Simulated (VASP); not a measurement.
# Sr2Bi in VASP: reference runs

Aim: a first look at Sr2Bi with PBE, on the cell as given.

Everything below comes from runs of VASP 6.6.1. Logs are shortened: lines on timing, memory, paths and dates and some standing lists are left out, and cuts for length are marked.

## 1. The cell of the first run

The cell holds a slab with vacuum, 12 atoms: a = 5.010 Å, b = 5.010 Å, c = 29.887 Å, α = 90.00°, β = 90.00°, γ = 90.00°.

## 2. Single point, PBE (the (0 0 1) slab of Sr2Bi, cut from the database cell, not relaxed)

The input, INCAR:

```
SYSTEM = Sr2Bi
ALGO = Normal
DIPOL = 0.5 0.5 0.500
EDIFF = 1E-7
ENCUT = 520
GGA = PE
IDIPOL = 3
ISIF = 2
ISMEAR = -1
LASPH = .True.
LCHARG = .False.
LDIPOL = .True.
LREAL = .False.
LWAVE = .False.
NBANDS = 82
NELM = 60
PREC = Accurate
SIGMA = 0.05
```

The input, KPOINTS:

```
k-points
0
Gamma
  6 6 1
  0 0 0
```

The input, POSCAR:

```
Sr2Bi
1.0
    5.0100000000      0.0000000000      0.0000000000
    0.0000000000      5.0100000000      0.0000000000
    0.0000000000      0.0000000000     29.8865600000
Sr Bi
8 4
Direct
    0.0000000000      0.0000000000      0.2509489215
    0.0000000000      0.5000000000      0.3521074356
    0.5000000000      0.0000000000      0.3521074356
    0.0000000000      0.0000000000      0.4532659496
    0.5000000000      0.5000000000      0.5467340504
    0.5000000000      0.0000000000      0.6478925644
    0.0000000000      0.5000000000      0.6478925644
    0.5000000000      0.5000000000      0.7490510785
    0.5000000000      0.5000000000      0.2704707400
    0.5000000000      0.5000000000      0.4337441311
    0.0000000000      0.0000000000      0.5662558689
    0.0000000000      0.0000000000      0.7295292600
```

Potentials or basis: VASP PAW PBE potentials, release 64 (Sr_sv, Bi_d).

Launch:

```
$ cat potpaw_PBE.64/Sr_sv/POTCAR potpaw_PBE.64/Bi_d/POTCAR > POTCAR
$ mpirun -np 1 vasp_std > vasp.out
```

OUTCAR:

```text
SYSTEM = Sr2Bi
   EDIFF = 1E-7
   ENCUT = 520
   GGA = PE
   ISIF = 2
   ISMEAR = -1
   LASPH = .True.
   LREAL = .False.
   NELM = 60
   PREC = Accurate

 ion  position               nearest neighbor table
   1  0.000  0.000  0.251-   9 3.59   9 3.59   9 3.59   9 3.59   3 3.93   3 3.93   2 3.93   2 3.93

   2  0.000  0.500  0.352-  10 3.50  10 3.50   9 3.50   9 3.50   3 3.54   3 3.54   3 3.54   3 3.54
                             4 3.93   4 3.93   1 3.93   1 3.93
   3  0.500  0.000  0.352-  10 3.50  10 3.50   9 3.50   9 3.50   2 3.54   2 3.54   2 3.54   2 3.54
                             4 3.93   4 3.93   1 3.93   1 3.93
   4  0.000  0.000  0.453-  11 3.38  10 3.59  10 3.59  10 3.59  10 3.59   2 3.93   3 3.93   3 3.93
                             2 3.93   5 4.51   5 4.51   5 4.51   5 4.51
   5  0.500  0.500  0.547-  10 3.38  11 3.59  11 3.59  11 3.59  11 3.59   6 3.93   7 3.93   7 3.93
                             6 3.93   4 4.51   4 4.51   4 4.51   4 4.51
   6  0.500  0.000  0.648-  11 3.50  11 3.50  12 3.50  12 3.50   7 3.54   7 3.54   7 3.54   7 3.54
                             5 3.93   5 3.93   8 3.93   8 3.93
   7  0.000  0.500  0.648-  11 3.50  11 3.50  12 3.50  12 3.50   6 3.54   6 3.54   6 3.54   6 3.54
                             5 3.93   5 3.93   8 3.93   8 3.93
   8  0.500  0.500  0.749-  12 3.59  12 3.59  12 3.59  12 3.59   7 3.93   7 3.93   6 3.93   6 3.93

   9  0.500  0.500  0.270-   2 3.50   3 3.50   3 3.50   2 3.50   1 3.59   1 3.59   1 3.59   1 3.59

  10  0.500  0.500  0.434-   5 3.38   3 3.50   2 3.50   3 3.50   2 3.50   4 3.59   4 3.59   4 3.59
                             4 3.59
  11  0.000  0.000  0.566-   4 3.38   6 3.50   7 3.50   7 3.50   6 3.50   5 3.59   5 3.59   5 3.59
                             5 3.59
  12  0.000  0.000  0.730-   6 3.50   7 3.50   7 3.50   6 3.50   8 3.59   8 3.59   8 3.59   8 3.59

  LATTYP: Found a simple tetragonal cell.
 ALAT       =     5.0100000000
 C/A-ratio  =     5.9653812375

  Lattice vectors:

 A1 = (   5.0100000000,   0.0000000000,   0.0000000000)
 A2 = (   0.0000000000,   5.0100000000,   0.0000000000)
 A3 = (   0.0000000000,   0.0000000000,  29.8865600000)

Analysis of symmetry for initial positions (statically):
=====================================================================
 Subroutine PRICEL returns:
 Original cell was already a primitive cell.

 Routine SETGRP: Setting up the symmetry group for a
 simple tetragonal supercell.

 Subroutine GETGRP returns: Found 16 space group operations
 (whereof  8 operations were pure point group operations)
 out of a pool of 16 trial point group operations.

The static configuration has the point symmetry C_4v.
 The point group associated with its full space group is D_4h.

Analysis of symmetry for dynamics (positions and initial velocities):
=====================================================================
 Subroutine PRICEL returns:
 Original cell was already a primitive cell.

 Routine SETGRP: Setting up the symmetry group for a
 simple tetragonal supercell.

 Subroutine GETGRP returns: Found 16 space group operations
 (whereof  8 operations were pure point group operations)
 out of a pool of 16 trial point group operations.

The dynamic configuration has the point symmetry C_4v.
 The point group associated with its full space group is D_4h.

 Subroutine INISYM returns: Found 16 space group operations
 (whereof  8 operations are pure point group operations),
 and found     1 'primitive' translations

----------------------------------------------------------------------------------------

                                     Primitive cell

  volume of cell :     750.1556

  direct lattice vectors                    reciprocal lattice vectors
     5.010000000  0.000000000  0.000000000     0.199600798  0.000000000  0.000000000
     0.000000000  5.010000000  0.000000000     0.000000000  0.199600798  0.000000000
     0.000000000  0.000000000 29.886560000     0.000000000  0.000000000  0.033459856

  length of vectors
     5.010000000  5.010000000 29.886560000     0.199600798  0.199600798  0.033459856

  position of ions in fractional coordinates (direct lattice)
     0.000000000  0.000000000  0.250948921
     0.000000000  0.500000000  0.352107436
     0.500000000  0.000000000  0.352107436
     0.000000000  0.000000000  0.453265950
     0.500000000  0.500000000  0.546734050
     0.500000000  0.000000000  0.647892564
     0.000000000  0.500000000  0.647892564
     0.500000000  0.500000000  0.749051079
     0.500000000  0.500000000  0.270470740
[... 46 lines left out ...]
            Coordinates               Weight
  0.000000  0.000000  0.000000      1.000000
  0.166667  0.000000  0.000000      4.000000
  0.333333  0.000000  0.000000      4.000000
  0.500000  0.000000  0.000000      2.000000
  0.166667  0.166667  0.000000      4.000000
  0.333333  0.166667  0.000000      8.000000
  0.500000  0.166667  0.000000      4.000000
  0.333333  0.333333  0.000000      4.000000
  0.500000  0.333333  0.000000      4.000000
  0.500000  0.500000  0.000000      1.000000
   k-points           NKPTS =     10   k-points in BZ     NKDIM =     10   number of bands    NBANDS=     82
   number of dos      NEDOS =    301   number of ions     NIONS =     12
   total plane-waves  NPLWV = 358400
   dimension x,y,z NGX =    40 NGY =   40 NGZ =  224
   dimension x,y,z NGXF=    80 NGYF=   80 NGZF=  448
   ions per type =               8   4
   NGX,Y,Z   is equivalent  to a cutoff of  13.27, 13.27, 12.46 a.u.
   NGXF,Y,Z  is equivalent  to a cutoff of  26.55, 26.55, 24.92 a.u.
 SYSTEM =  Sr2Bi
   PREC   = accura    normal or accurate (medium, high low for compatibility)
   ISTART =      0    job   : 0-new  1-cont  2-samecut
   ICHARG =      2    charge: 1-file 2-atom 10-const
   ISPIN  =      1    spin polarized calculation?
   LNONCOLLINEAR =      F non collinear calculations
   LSORBIT =      F    spin-orbit coupling
   LASPH  =      T    aspherical Exc in radial PAW
   ENCUT  =  520.0 eV  38.22 Ry    6.18 a.u.   9.32  9.32 55.57*2*pi/ulx,y,z
   NELM   =     60;   NELMIN=  2; NELMDL= -5     # of ELM steps
   EDIFF  = 0.1E-06   stopping-criterion for ELM
   LREAL  =      F    real-space projection
   EDIFFG = 0.1E-05   stopping-criterion for IOM
   NSW    =      0    number of steps for IOM
   IBRION =     -1    ionic relax: 0-MD 1-quasi-New 2-CG
   NFREE  =      0    steps in history (QN), initial steepest desc. (CG)
   ISIF   =      2    stress and relaxation
   ISYM   =      2    0-nonsym 1-usesym 2-fastsym
   POTIM  = 0.5000    time-step for ionic-motion
   TEBEG  =    0.0;   TEEND  =   0.0 temperature during run
   PSTRESS=    0.0 pullay stress
   NELECT =     140.0000    total number of electrons
   NUPDOWN=      -1.0000    fix difference up-down
   EMIN   =  10.00;   EMAX   =-10.00  energy-range for DOS
   EFERMI =   0.00;   METHOD = LEGACY
   ISMEAR =    -1;   SIGMA  =   0.05  broadening in eV -4-tet -1-fermi 0-gaus
   EFERMI_NEDOS =   21; number of points for ismear=-14 and -15
   IALGO  =     38    algorithm
   IMIX   =      4    mixing-type and parameters
     AMIX     =   0.40;   BMIX     =  1.00
     AMIX_MAG =   1.60;   BMIX_MAG =  1.00
  volume/ion in A,a.u.               =      62.51       421.86
  Fermi-wavevector in a.u.,A,eV,Ry     =   0.935550  1.767933 11.908553  0.875254
  Thomas-Fermi vector in A             =   2.062469
   LORBIT       =      0    0 simple, 1 ext, 2 COOP (PROOUT), +10 PAW based schemes
   GGA     = PE    functional components
   LHFCALC =     F    Hartree Fock is set to
   AEXX    =    0.0000 exact exchange contribution
   IVDW    =     0    specifies the selected vdW correction
   LEPSILON=     F    determine dielectric tensor
   LRPA    =     F    only Hartree local field effects (RPA)
 non-spin polarized calculation
  energy-cutoff  :      520.00
  volume of cell :      750.16
 maximum number of plane-waves:     20238
 NGX is ok and might be reduce to    40
   NGX = 19   NGY = 19   NGZ =111

 dipolmoment           0.000000      0.000000      0.000000 electrons x Angstroem

 number of electron     140.0000022 magnetization

 dipolmoment           0.000000      0.000000     -0.000000 electrons x Angstroem

 Free energy of the ion-electron system (eV)
  ---------------------------------------------------
  ext. energy  EPLUGINS =         0.00000000
  ---------------------------------------------------
  free energy    TOTEN  =       -36.42577555 eV

  energy without entropy =      -36.38996583  energy(sigma->0) =      -36.40787069

 E-fermi :   1.6062     XC(G=0):  -5.6703

 val. band max:        1.5466191319   @ k =   0.3333   0.3333   0.0000
 cond. band min:       1.6583989628   @ k =   0.5000   0.3333   0.0000
 fundamental gap:      0.1117798309
 Fermi energy:         1.6061617567

 k-point     1 :       0.0000    0.0000    0.0000
  band No.  band energies     occupation
      1     -35.1775      2.00000
      2     -35.1775      2.00000
      3     -34.7001      2.00000
      4     -34.6956      2.00000
      5     -34.3960      2.00000
      6     -34.3960      2.00000
[... 839 lines left out ...]
     81       3.4368      0.00000
     82       3.4368      0.00000

------------------------ aborting loop because EDIFF is reached ----------------------------------------

 vacuum level on the upper side and lower side of the slab       (xc-potential included)        -0.160        -0.160

  FORCE on cell =-STRESS in cart. coord.  units (eV):
  Direction    XX          YY          ZZ          XY          YZ          ZX
  --------------------------------------------------------------------------------------
  -------------------------------------------------------------------------------------
  Total        3.8359890      3.8359890      6.1786117      0.0000000      0.0000000      0.0000000
  in kB        8.1928793      8.1928793     13.1962368      0.0000000      0.0000000      0.0000000
  external PRESSURE =       9.8606652 kB  Pullay stress =       0.0000000 kB

 VOLUME and BASIS-vectors are now :
 -----------------------------------------------------------------------------
  energy-cutoff  :      520.00
  volume of cell :      750.16
      direct lattice vectors                 reciprocal lattice vectors
     5.010000000  0.000000000  0.000000000     0.199600798  0.000000000  0.000000000
     0.000000000  5.010000000  0.000000000     0.000000000  0.199600798  0.000000000
     0.000000000  0.000000000 29.886560000     0.000000000  0.000000000  0.033459856

 POSITION                                       TOTAL-FORCE (eV/Angst)
 -----------------------------------------------------------------------------------
      0.00000      0.00000      7.50000         0.000000     -0.000000     -0.198819
      0.00000      2.50500     10.52328         0.000000     -0.000000     -0.076283
      2.50500      0.00000     10.52328        -0.000000     -0.000000     -0.076283
      0.00000      0.00000     13.54656         0.000000     -0.000000      0.409458
      2.50500      2.50500     16.34000         0.000000      0.000000     -0.409458
      2.50500      0.00000     19.36328         0.000000     -0.000000      0.076283
      0.00000      2.50500     19.36328         0.000000     -0.000000      0.076283
      2.50500      2.50500     22.38656         0.000000      0.000000      0.198819
      2.50500      2.50500      8.08344        -0.000000     -0.000000     -0.216851
      2.50500      2.50500     12.96312         0.000000      0.000000     -0.035056
      0.00000      0.00000     16.92344        -0.000000     -0.000000      0.035056
      0.00000      0.00000     21.80312         0.000000      0.000000      0.216851
 -----------------------------------------------------------------------------------
    total drift:                               -0.000000     -0.000000      0.000000

  FREE ENERGIE OF THE ION-ELECTRON SYSTEM (eV)
  ---------------------------------------------------
  free  energy   TOTEN  =       -36.4257755487 eV

  energy  without entropy=      -36.3899658327  energy(sigma->0) =      -36.40787069

 vacuum level on the upper side and lower side of the slab         3.576         3.576
```

It took 23 min on 1 thread of Intel Xeon 6975P-C (Granite Rapids), shared host; peak memory 0.96 GiB.

Results:

```yaml
Free_energy: -36.4258 eV
Largest_force: 0.409 eV/Å
Band_gap_on_the_k_mesh: 0.11 eV, indirect (least direct gap 0.13 eV)
```

Forces on the atoms (eV/Å):
```
Sr   0.000  0.000 -0.199
Sr   0.000  0.000 -0.076
Sr   0.000  0.000 -0.076
Sr   0.000  0.000  0.409
Sr   0.000  0.000 -0.409
Sr   0.000  0.000  0.076
Sr   0.000  0.000  0.076
Sr   0.000  0.000  0.199
Bi   0.000  0.000 -0.217
Bi   0.000  0.000 -0.035
Bi   0.000  0.000  0.035
Bi   0.000  0.000  0.217
```

Levels at points of the mesh, in eV from the valence-band top:
```
           k point  band 68  band 69  band 70  band 71  band 72  band 73
(0.00, 0.00, 0.00)    -0.83    -0.80    -0.80     0.28     0.34     0.49
(0.50, 0.00, 0.00)    -1.31    -0.36    -0.36     1.00     1.00     1.05
(0.50, 0.50, 0.00)    -1.36    -0.35    -0.35     0.20     0.20     0.33
```

Caveat: spin-orbit coupling is left out, which as a rule narrows the gap of such compounds by several tenths of an eV.
